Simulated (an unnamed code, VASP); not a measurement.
# ZnF2: VASP beside the unnamed code, part 2 of 2

One calculation is typed for both programs; each brings its own data sets. How far apart do they land? The cell is taken from a series of runs on this material, whose earlier steps may have relaxed, scaled, displaced or heated it; both programs get it as it stands.

VASP 6.6.1 and the unnamed code.

So far: The structure; VASP: relaxation of cell and atoms, r2SCAN.

## Step 3: unnamed code: relaxation of cell and atoms, r2SCAN

Level of this step: the unnamed code beside VASP: Kohn-Sham DFT, plane waves, r2SCAN (unnamed code).

The unnamed code runs on its default PAW (the set named soft_2) files.

The same cell, functional, mesh and smearing now go to the unnamed code, which takes its cutoff from its data sets.

Input file input.yaml:

```yaml
crystal:
  lattice:
    - [4.7048, 0.0, 0.0]
    - [0.0, 4.7048, 0.0]
    - [0.0, 0.0, 3.1338]
  atoms:
    - { symbol: Zn, position: [0.0, 0.0, 0.0] }
    - { symbol: Zn, position: [0.5, 0.5, 0.5] }
    - { symbol: F, position: [0.3024, 0.3024, 0.0] }
    - { symbol: F, position: [0.1976, 0.8024, 0.5] }
    - { symbol: F, position: [0.6976, 0.6976, 0.0] }
    - { symbol: F, position: [0.8024, 0.1976, 0.5] }
kpoints:
  mp_grid: { grid: [4, 4, 6] }
hamiltonian:
  xc: r2scan
scf:
  occupations: { method: gaussian, width: 0.02 }
output:
  forces: true
  stress: true
  eigenvalues: true
relax:
  adjacent_minimum: "off"
  f_tol: 0.005
  max_steps: 60
  cell: { stress_tol: 0.03 }
```

Run with:

```
$ dft run input.yaml --threads 4 --pin off --max-ram 16384MiB --backend cpu --events-out ev --progress --plain --runs-dir out
```

Numbers of over 12 decimals in the logs are rounded to 6 here.

The log of the run:

```text
Engine: dft, aarch64-unknown-linux-gnu
Pseudopotentials: kind: paw
Pseudopotential: Zn, paw, valence charge 12, recommended cutoff 500 eV (meta_gga), Zn.paw
Pseudopotential: F, paw, valence charge 7, recommended cutoff 500 eV (meta_gga), F.paw
Functional definition: r2SCAN
  parameter k0 = 0.174
  parameter k1 = 0.065
  parameter a1 = 4.9479
  exchange = r2scan_x(k0 = k0, k1 = k1, a1 = a1)
  correlation = r2scan_c
Crystal: 6 atoms, lattice volume = 69.367 Å³
Basis set: ecut = 500 eV, 1779 PW (Γ), exchange–correlation on 144×144×96 points (64 copies of the dense FFT grid, shifted against one another)
Bands: 32, of which v1, the nominal top of the filled ones, is band 26 counted from 1 (25 counted from 0)
Symmetry: 16 space group operations
Space group: P42/mnm (ITA 136), of the structure as read, at distance tolerance 4.1e-5 Å
k-points: 24 of 96
Non-local potential: Zn, projectors of the file, l = 0: 2, l = 1: 2, l = 2: 3, l = 3: 1
Non-local potential: F, projectors of the file, l = 0: 2, l = 1: 2, l = 2: 1
PAW form: soft (Blöchl's): semilocal exchange-correlation on the pseudo side does not see the compensation charge
PAW frozen core: Zn, regenerated for the run's functional (the file was generated under x = pbe(κ = 0.804, μ = 0.219515), c = pbe(β = 0.066725))
PAW frozen core: F, regenerated for the run's functional (the file was generated under x = pbe(κ = 0.804, μ = 0.219515), c = pbe(β = 0.066725))
PAW one-centre angular grid: Zn, 590 points (default); XC on 261 of its mesh's 2673 points in the sphere
PAW one-centre angular grid: F, 302 points (default); XC on 160 Gauss nodes
Initial density: superposition of atomic densities (neutral atoms: chi_scale 0, normalization atom), corrected by the library's trained network
Initial wavefunctions: pseudopotential atomic-orbital guess
Functional: x = r2scan, c = r2scan; τ floored in thin density (d = 2e-4 eV/Å³)
SCF iter   1: F=—  HF=-9894.278654 eV  |F-HF|=—  |Δ(HF+E_count)|=         —  Δρ=1.65e-2  dr2=9.63e-2  dr2_τ=1.12e-1  ethr=1.77e-3  ⟨swp⟩=6.6  Hψ=3401  notcnv=0
preconditioner: auto → Resta (q_TF=auto, 2.600 Å⁻¹)  ε∞=4.4  [insulator: Δε(μ)=4.456 eV  Ē_g=17.454 eV  σ=0.020 eV  W_gap=1.00  n_scr=18 (ndim 8)  ℏωp=32.2 eV  f_vac=0.121  D(μ)=0.00/eV (n_scr^D=0)  ε∞_Penn≈4.4]
SCF iter   2: F=—  HF=-9894.310983 eV  |F-HF|=—  |Δ(HF+E_count)|=   3.23e-2  Δρ=4.78e-3  dr2=8.55e-3  dr2_τ=1.32e-3  ethr=1.85e-4  ⟨swp⟩=2.5  Hψ=1596  notcnv=0  defer=45
SCF iter   3: F=—  HF=-9894.309940 eV  |F-HF|=—  |Δ(HF+E_count)|=   1.04e-3  Δρ=3.68e-3  dr2=3.89e-3  dr2_τ=2.62e-4  ethr=1.64e-5  ⟨swp⟩=2.0  Hψ=1281  notcnv=0  defer=45
SCF iter   4: F=—  HF=-9894.309246 eV  |F-HF|=—  |Δ(HF+E_count)|=   6.93e-4  Δρ=5.09e-4  dr2=1.68e-4  dr2_τ=3.01e-5  ethr=7.48e-6  ⟨swp⟩=2.7  Hψ=1202  notcnv=0  defer=45
SCF iter   5: F=—  HF=-9894.309229 eV  |F-HF|=—  |Δ(HF+E_count)|=   1.70e-5  Δρ=1.86e-4  dr2=8.94e-6  dr2_τ=2.12e-6  ethr=3.24e-7  ⟨swp⟩=2.0  Hψ=1293  notcnv=0  defer=45
SCF iter   6: F=—  HF=-9894.309245 eV  |F-HF|=—  |Δ(HF+E_count)|=   1.56e-5  Δρ=3.80e-5  dr2=1.18e-6  dr2_τ=4.18e-8  ethr=1.72e-8  ⟨swp⟩=2.0  Hψ=1251  notcnv=0  defer=45
SCF iter   7: F=-9894.309244 eV  HF=-9894.309245 eV  |F-HF|=1.30e-8  |Δ(HF+E_count)|=   1.97e-7  Δρ=1.10e-5  dr2=4.70e-8  dr2_τ=5.18e-9  ethr=1.92e-10  ⟨swp⟩=7.6  Hψ=3874  notcnv=0
SCF 1 converged in 7 iterations: F = -9894.309244 eV  dr2 = 4.70e-8
  greatest PAW one-centre occupation: 0.994 electrons in one spin orbital (limit 2), on the Zn atom at site 1 (counted from 0), in its partial waves of l = 2
relax step   1: F+E_penalty+E_count = -9894.30924449 eV  Δ(F+E_penalty+E_count) = +0.000e0 eV  max|allowed force component| = 3.449e-2 eV/Å  Δτ_max = 0.0000 Å  P = -0.444 GPa  Ω = 69.367 Å³  (7 SCF iters, dr2 threshold 1.00e-7 eV, accepted)
[...]
relax step   4: F+E_penalty+E_count = -9894.31032719 eV  Δ(F+E_penalty+E_count) = -2.477e-5 eV  max|allowed force component| = 7.491e-4 eV/Å  Δτ_max = 0.0012 Å  P = -0.003 GPa  Ω = 69.167 Å³  energy of the carried Pulay correction = +2.114e-4 eV  (5 SCF iters, dr2 threshold 2.42e-8 eV, accepted)
[...]
relax step   5: F+E_penalty+E_count = -9894.31033232 eV  Δ(F+E_penalty+E_count) = -5.132e-6 eV  max|allowed force component| = 8.659e-6 eV/Å  Δτ_max = 0.0002 Å  P = +0.001 GPa  Ω = 69.171 Å³  energy of the carried Pulay correction = +2.074e-4 eV  (4 SCF iters, dr2 threshold 6.24e-9 eV, accepted)
[...]
relax step   6: F+E_penalty+E_count = -9894.31017022 eV  Δ(F+E_penalty+E_count) = +1.621e-4 eV  max|allowed force component| = 1.431e-7 eV/Å  Δτ_max = 0.0000 Å  P = +0.002 GPa  Ω = 69.171 Å³  stress off target by 5.36e-3 GPa  SCF on the basis re-selected at this cell (its energy is not comparable with the rows above)  (6 SCF iters)
basis re-selected at this cell: Δ(F+E_penalty+E_count) = +1.621e-4 eV, ΔP = +0.001 GPa vs the last step (what re-selecting the basis moved, of the pressure what is left beyond the Pulay correction that the steps carried, after the strain that the cell walked since its last selection, with what the two solves' SCF thresholds leave and, on support functions, any second-order correction that the steps lacked; it is no m [...]
SCF converged after 6 iterations
Free energy (F): -9894.310170 eV
Harris-Foulkes:  -9894.310170 eV  (|F-HF|=3.64e-12)
Internal energy: -9894.310170 eV  (E = F + TS)
E sigma→0 (E₀):  -9894.310170 eV
Fermi energy:    5.404470 eV
--- Per-component energies (eV) ---
  E_band       = -139.461518
  E_kinetic    = 1092.769083
  E_local      = -5779.895678  (includes V_loc(G=0)·N_el)
  E_nonlocal   = 1549.875118
  E_hartree    = 2328.104375
  E_xc         = -560.188735
  E_vxc        = -564.757151  (∫ρ·V_xc dr)
  E_paw        = -4532.543772  (= ΣΔE_a)
  E_vpaw       = -1132.570954  (= ΣTr[D̂ρ^β])
  E_aug_tail   = 0.003780  (compensation charges beyond the density's cutoff)
  E_vtau       = 38.905548  (kinetic-family band-sum trace: ∫τ·v_τ [+ j·A + Jᵃ·Aᵃ] dr)
  E_ewald      = -3991.943537
  E_core_change = -0.490804  (= ΣΔE_core)
  E_smearing   = -0.000000  (= −TS)
  E_closure    = -0.000000  (closes the sum)
  Σ components = -9894.310170   (vs F -9894.310170, Δ=0.00e0)
--- Forces (eV/Å), atoms counted from 1 ---
  atom   1  Zn    -0.00000000    -0.00000000     0.00000000
  atom   2  Zn    -0.00000000     0.00000000     0.00000000
  atom   3  F      0.00000014     0.00000014     0.00000000
  atom   4  F     -0.00000014     0.00000014    -0.00000000
  atom   5  F     -0.00000014    -0.00000014    -0.00000000
  atom   6  F      0.00000014    -0.00000014     0.00000000
  max |Σ_I F_I| component: 2.17e-19 eV/Å
--- Stress (GPa, compression-positive) ---
        0.000022      -0.000000       0.000000
       -0.000000       0.000022       0.000000
        0.000000       0.000000       0.005357
  P = ⅓ Tr σ = 0.0018 GPa (0.018 kbar)
--- Band table (eV; the first three rows and the last of 24) ---
  k-point 0: bands = [... 22 lower, 1.9485, 2.8971, 2.8971, 3.2653, 7.5436, 13.5838, 13.7536, 13.7536, ... 2 higher]
  k-point 1: bands = [... 22 lower, 1.8213, 2.5937, 2.5937, 3.0597, 8.4443, 13.7281, 14.4995, 14.4995, ... 2 higher]
  k-point 2: bands = [... 22 lower, 1.7060, 2.1833, 2.1833, 2.5166, 10.3930, 13.6567, 16.1502, 16.1502, ... 2 higher]
  k-point 23: bands = [... 22 lower, 2.0209, 2.0209, 2.4602, 2.4602, 12.3616, 12.3616, 15.5480, 15.5480, ... 2 higher]
--- Relaxed structure (5 steps of the walk, 5 accepted, 1 SCFs on fresh bases) ---
  F+E_penalty+E_count = -9894.31017022 eV   max|allowed force component| = 1.431e-7 eV/Å   (the final SCF, on the basis selected at the relaxed cell)
  cell:  # Å, volume = 69.1707 Å³
    - [4.703445, 0, 0]
    - [0, 4.703445, 0]
    - [0, 0, 3.126729]
  atoms:
    - { symbol: Zn, position: [0, 0, 0] }
    - { symbol: Zn, position: [0.500000, 0.500000, 0.500000] }
    - { symbol: F, position: [0.303193, 0.303193, 0] }
    - { symbol: F, position: [0.196807, 0.803193, 0.500000] }
    - { symbol: F, position: [0.696807, 0.696807, 0] }
    - { symbol: F, position: [0.803193, 0.196807, 0.500000] }
```

Run time: 13 s. Hardware: 4 threads of Arm Neoverse V1, shared host; peak memory 0.54 GiB.

## Step 4: Comparison

Known differences besides the potentials themselves: VASP keeps PBE cores, the unnamed code makes them for the functional; the cutoff is 500 eV in the unnamed code and 660 eV in VASP; the unnamed code adds a Pulay correction to the stress that steers its cell, VASP none. Total energies have different zeros and are not compared.

Both answers:

| quantity | unnamed code | VASP | difference |
| --- | --- | --- | --- |
| volume (Å³) | 69.17 | 69.33 | -0.23 % |
| edge a after relaxation, in the typed setting (Å) | 4.703 | 4.705 | -0.03 % |
| edge c after relaxation, in the typed setting (Å) | 3.127 | 3.132 | -0.17 % |

## Step 5: What came out

```
difference in volume (relaxation of cell and atoms, r2SCAN) : -0.23 %
```

What this shows: The difference in volume is -0.23 % (relaxation of cell and atoms, r2SCAN), within the 1.2 % picked in this series as the mark of a large difference, as far as the stopping tolerances let one tell. 1 further pair of this series is not shown here. Such differences can come from data sets, numerical settings and the points named under the comparisons, not from the functional's error against experiment.

[Lines on the potential files, build, host, timing and source positions are cut from VASP's logs without a mark.]

[Logs are printed without paths, hosts, clocks, repeated set-up lines and the standing remarks that a program may print on its own settings, such as how far it seeks lower states.]

[Hosts, paths, dates, database ids (printed as entryN), source tags and the programs' standing remarks are cut or masked in the printed files.]

[VASP runs that did not converge can be left out without a line of their own.]
